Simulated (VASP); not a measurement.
# TiPd (P4/mmm) in VASP: notebook, part 2 of 3

VASP 6.6.1. The steps go on from the part before.

**3. Single point, r2SCAN (strain +0.015 along x and y, +0.030 along z, atoms carried along)**

POSCAR

```
TiPd
1.0
    3.2277000000      0.0000000000      0.0000000000
    0.0000000000      3.2277000000      0.0000000000
    0.0000000000      0.0000000000      3.2754000000
Ti Pd
1 1
Direct
    0.5000000000      0.5000000000      0.5000000000
    0.0000000000      0.0000000000      0.0000000000
```

INCAR.step1

```
  PREC = Accurate
  ENCUT = 520
  ISMEAR = 0
  SIGMA = 0.15
  LREAL = False
  LASPH = True
  NELM = 100
  NBANDS = 18
  GGA = PE
  ALGO = Normal
  EDIFF = 1E-4
  LWAVE = True
  LCHARG = False
```

INCAR.step2

```
  PREC = Accurate
  ENCUT = 520
  EDIFF = 1E-6
  ISMEAR = 0
  SIGMA = 0.15
  LREAL = False
  LASPH = True
  NELM = 100
  ALGO = Normal
  ISIF = 2
  LWAVE = False
  LCHARG = False
  METAGGA = R2SCAN
  LMIXTAU = True
  NBANDS = 18
  ISTART = 1
```

KPOINTS

```
Automatic mesh
0
Gamma
  16 16 16
```

Potentials or basis: VASP PAW PBE potentials, release 64 (Ti_sv, Pd).

Run with:

```console
cat potpaw_PBE.64/Ti_sv/POTCAR potpaw_PBE.64/Pd/POTCAR > POTCAR
cp INCAR.step1 INCAR
mpirun -np 1 vasp_std > vasp.out
cp INCAR.step2 INCAR
mpirun -np 1 vasp_std > vasp.out
```

OUTCAR:

```text
PREC = Accurate
   ENCUT = 520
   EDIFF = 1E-6
   ISMEAR = 0
   LREAL = False
   LASPH = True
   NELM = 100
   ISIF = 2
   METAGGA = R2SCAN
   ISTART = 1

 ion  position               nearest neighbor table
   1  0.500  0.500  0.500-   2 2.81   2 2.81   2 2.81   2 2.81   2 2.81   2 2.81   2 2.81   2 2.81

   2  0.000  0.000  0.000-   1 2.81   1 2.81   1 2.81   1 2.81   1 2.81   1 2.81   1 2.81   1 2.81

  LATTYP: Found a simple tetragonal cell.
 ALAT       =     3.2277000000
 C/A-ratio  =     1.0147783251

  Lattice vectors:

 A1 = (   3.2277000000,   0.0000000000,   0.0000000000)
 A2 = (   0.0000000000,   3.2277000000,   0.0000000000)
 A3 = (   0.0000000000,   0.0000000000,   3.2754000000)

Analysis of symmetry for initial positions (statically):
=====================================================================
 Subroutine PRICEL returns:
 Original cell was already a primitive cell.

 Routine SETGRP: Setting up the symmetry group for a
 simple tetragonal supercell.

 Subroutine GETGRP returns: Found 16 space group operations
 (whereof 16 operations were pure point group operations)
 out of a pool of 16 trial point group operations.

[... 161 lines left out ...]
  energy without entropy =      -36.73068702  energy(sigma->0) =      -36.74786436

 E-fermi :   8.8495     XC(G=0): -12.9517

 val. band max:        8.8476547925   @ k =   0.5000   0.4375   0.1250
 cond. band min:       8.8501475870   @ k =   0.2500   0.0000   0.3125
 fundamental gap:      0.0024927945
 Fermi energy:         8.8495167831

 k-point     1 :       0.0000    0.0000    0.0000
  band No.  band energies     occupation
      1     -51.2921      2.00000
      2     -26.4095      2.00000
      3     -26.3900      2.00000
      4     -26.3900      2.00000
      5       1.4528      2.00000
      6       3.8732      2.00000
[... 481 lines left out ...]
      5       4.0940      2.00000
      6       4.7788      2.00000
[... 10 lines left out ...]
     17      20.7936      0.00000
     18      21.6596      0.00000

 [... further k-points ...]

------------------------ aborting loop because EDIFF is reached ----------------------------------------

  FORCE on cell =-STRESS in cart. coord.  units (eV):
  Direction    XX          YY          ZZ          XY          YZ          ZX
  --------------------------------------------------------------------------------------
  -------------------------------------------------------------------------------------
  Total       -2.3452506     -2.3452506     -2.3167949      0.0000000      0.0000000      0.0000000
  in kB     -110.1156805   -110.1156805   -108.7796095      0.0000000      0.0000000      0.0000000
  external PRESSURE =    -109.6703235 kB  Pullay stress =       0.0000000 kB

 VOLUME and BASIS-vectors are now :
 -----------------------------------------------------------------------------
  energy-cutoff  :      520.00
  volume of cell :       34.12
      direct lattice vectors                 reciprocal lattice vectors
     3.227700000  0.000000000  0.000000000     0.309818137  0.000000000  0.000000000
     0.000000000  3.227700000  0.000000000     0.000000000  0.309818137  0.000000000
     0.000000000  0.000000000  3.275400000     0.000000000  0.000000000  0.305306222

 POSITION                                       TOTAL-FORCE (eV/Angst)
 -----------------------------------------------------------------------------------
      1.61385      1.61385      1.63770         0.000000      0.000000      0.000000
      0.00000      0.00000      0.00000         0.000000      0.000000      0.000000
 -----------------------------------------------------------------------------------
    total drift:                                0.000000      0.000000     -0.000000

  FREE ENERGIE OF THE ION-ELECTRON SYSTEM (eV)
  ---------------------------------------------------
  free  energy   TOTEN  =       -36.7650416941 eV

  energy  without entropy=      -36.7306870230  energy(sigma->0) =      -36.74786436
```

It took 3 min on 1 thread of Intel Xeon 6975P-C (Granite Rapids), shared host; peak memory 0.36 GiB.

Results:

| Quantity | Value |
| --- | --- |
| Free energy | -36.7650 eV |
| Pressure | -11.0 GPa |
| Band gap on the k mesh | none (metal or under the smearing width) |

Caveat: the PAW data sets were made with another functional, which shifts forces and pressure a little.

**4. Single point, r2SCAN (strain +0.030 along x and y, +0.015 along z, atoms carried along)**

POSCAR

```
TiPd
1.0
    3.2754000000      0.0000000000      0.0000000000
    0.0000000000      3.2754000000      0.0000000000
    0.0000000000      0.0000000000      3.2277000000
Ti Pd
1 1
Direct
    0.5000000000      0.5000000000      0.5000000000
    0.0000000000      0.0000000000      0.0000000000
```

INCAR.step1

```
ALGO = Normal ; EDIFF = 1E-4
ENCUT = 520 ; GGA = PE
ISMEAR = 0 ; LASPH = T
LCHARG = F ; LREAL = F
LWAVE = T ; NBANDS = 18
NELM = 60 ; PREC = Accurate
SIGMA = 0.15
```

INCAR.step2

```
ALGO = Normal ; EDIFF = 1E-6
ENCUT = 520 ; ISIF = 2
ISMEAR = 0 ; ISTART = 1
LASPH = T ; LCHARG = T
LELF = T ; LMIXTAU = T
LREAL = F ; LVHAR = T
LWAVE = F ; METAGGA = R2SCAN
NBANDS = 18 ; NELM = 60
PREC = Accurate ; SIGMA = 0.15
```

KPOINTS

```
k-points
0
Gamma
  16 16 16
```

Potentials or basis: VASP PAW PBE potentials, release 64 (Ti_sv, Pd).

Run with:

```console
cat potpaw_PBE.64/Ti_sv/POTCAR potpaw_PBE.64/Pd/POTCAR > POTCAR
cp INCAR.step1 INCAR
mpirun -np 1 vasp_std > vasp.out
cp INCAR.step2 INCAR
mpirun -np 1 vasp_std > vasp.out
```

OUTCAR:

```text
EDIFF = 1E-6
   ENCUT = 520
   ISIF = 2
   ISMEAR = 0
   ISTART = 1
   LASPH = T
   LREAL = F
   METAGGA = R2SCAN
   NELM = 60
   PREC = Accurate

 ion  position               nearest neighbor table
   1  0.500  0.500  0.500-   2 2.82   2 2.82   2 2.82   2 2.82   2 2.82   2 2.82   2 2.82   2 2.82

   2  0.000  0.000  0.000-   1 2.82   1 2.82   1 2.82   1 2.82   1 2.82   1 2.82   1 2.82   1 2.82

  LATTYP: Found a simple tetragonal cell.
 ALAT       =     3.2754000000
 C/A-ratio  =     0.9854368932

  Lattice vectors:

 A1 = (   3.2754000000,   0.0000000000,   0.0000000000)
 A2 = (   0.0000000000,   3.2754000000,   0.0000000000)
 A3 = (   0.0000000000,   0.0000000000,   3.2277000000)

Analysis of symmetry for initial positions (statically):
=====================================================================
 Subroutine PRICEL returns:
 Original cell was already a primitive cell.

 Routine SETGRP: Setting up the symmetry group for a
 simple tetragonal supercell.

 Subroutine GETGRP returns: Found 16 space group operations
 (whereof 16 operations were pure point group operations)
 out of a pool of 16 trial point group operations.

The static configuration has the point symmetry D_4h.

Analysis of symmetry for dynamics (positions and initial velocities):
=====================================================================
 Subroutine PRICEL returns:
 Original cell was already a primitive cell.

 Routine SETGRP: Setting up the symmetry group for a
 simple tetragonal supercell.

 Subroutine GETGRP returns: Found 16 space group operations
 (whereof 16 operations were pure point group operations)
 out of a pool of 16 trial point group operations.

The dynamic configuration has the point symmetry D_4h.

 Subroutine INISYM returns: Found 16 space group operations
 (whereof 16 operations are pure point group operations),
 and found     1 'primitive' translations

----------------------------------------------------------------------------------------

[... 111 lines left out ...]
     AMIX     =   0.40;   BMIX     =  1.00
     AMIX_MAG =   1.60;   BMIX_MAG =  1.00
  volume/ion in A,a.u.               =      17.31       116.84
  Fermi-wavevector in a.u.,A,eV,Ry     =   1.407370  2.659545 26.948947  1.980692
  Thomas-Fermi vector in A             =   2.529636
   LORBIT       =      0    0 simple, 1 ext, 2 COOP (PROOUT), +10 PAW based schemes
   METAGGA = R2SCAN    functional components
   LHFCALC =     F    Hartree Fock is set to
   AEXX    =    0.0000 exact exchange contribution
   IVDW    =     0    specifies the selected vdW correction
   LEPSILON=     F    determine dielectric tensor
   LRPA    =     F    only Hartree local field effects (RPA)
 non-spin polarized calculation
 Gauss-broadening in eV      SIGMA  =   0.15
  energy-cutoff  :      520.00
  volume of cell :       34.63
 maximum number of plane-waves:       950
   NGX = 13   NGY = 13   NGZ = 13

 number of electron      22.0000008 magnetization

 Free energy of the ion-electron system (eV)
  ---------------------------------------------------
  ext. energy  EPLUGINS =         0.00000000
  ---------------------------------------------------
  free energy    TOTEN  =       -36.72820582 eV

  energy without entropy =      -36.69359770  energy(sigma->0) =      -36.71090176

 E-fermi :   8.6574     XC(G=0): -12.8646

 val. band max:        8.6557330101   @ k =   0.5000   0.1250   0.4375
 cond. band min:       8.6587251975   @ k =   0.3750   0.0000   0.3750
 fundamental gap:      0.0029921875
 Fermi energy:         8.6573945873

 k-point     1 :       0.0000    0.0000    0.0000
  band No.  band energies     occupation
      1     -51.5102      2.00000
      2     -26.6218      2.00000
      3     -26.6218      2.00000
      4     -26.6010      2.00000
      5       1.3391      2.00000
      6       3.7787      2.00000
[... 481 lines left out ...]
      5       3.9235      2.00000
      6       4.6237      2.00000
[... 10 lines left out ...]
     17      20.1938      0.00000
     18      21.0620      0.00000

 [... further k-points ...]

------------------------ aborting loop because EDIFF is reached ----------------------------------------

  FORCE on cell =-STRESS in cart. coord.  units (eV):
  Direction    XX          YY          ZZ          XY          YZ          ZX
  --------------------------------------------------------------------------------------
  -------------------------------------------------------------------------------------
  Total       -2.7029249     -2.7029249     -2.7505973      0.0000000     -0.0000000     -0.0000000
  in kB     -125.0612362   -125.0612362   -127.2669817      0.0000000     -0.0000000     -0.0000000
  external PRESSURE =    -125.7964847 kB  Pullay stress =       0.0000000 kB

 VOLUME and BASIS-vectors are now :
 -----------------------------------------------------------------------------
  energy-cutoff  :      520.00
  volume of cell :       34.63
      direct lattice vectors                 reciprocal lattice vectors
     3.275400000  0.000000000  0.000000000     0.305306222  0.000000000  0.000000000
     0.000000000  3.275400000  0.000000000     0.000000000  0.305306222  0.000000000
     0.000000000  0.000000000  3.227700000     0.000000000  0.000000000  0.309818137

 POSITION                                       TOTAL-FORCE (eV/Angst)
 -----------------------------------------------------------------------------------
      1.63770      1.63770      1.61385         0.000000      0.000000      0.000000
      0.00000      0.00000      0.00000         0.000000      0.000000      0.000000
 -----------------------------------------------------------------------------------
    total drift:                                0.000000      0.000000     -0.000000

  FREE ENERGIE OF THE ION-ELECTRON SYSTEM (eV)
  ---------------------------------------------------
  free  energy   TOTEN  =       -36.7282058182 eV

  energy  without entropy=      -36.6935976976  energy(sigma->0) =      -36.71090176
```

Run time: 3 min. Hardware: 1 thread of Intel Xeon 6975P-C (Granite Rapids), shared host; peak memory 0.36 GiB.

Results:

| Item | Value |
| --- | --- |
| Free energy | -36.7282 eV |
| Pressure | -12.6 GPa |
| Band gap on the k mesh | none (metal or under the smearing width) |

Caveat: the PAW data sets were made with another functional, which shifts forces and pressure a little.

(Part 2 of 3 ends here.)
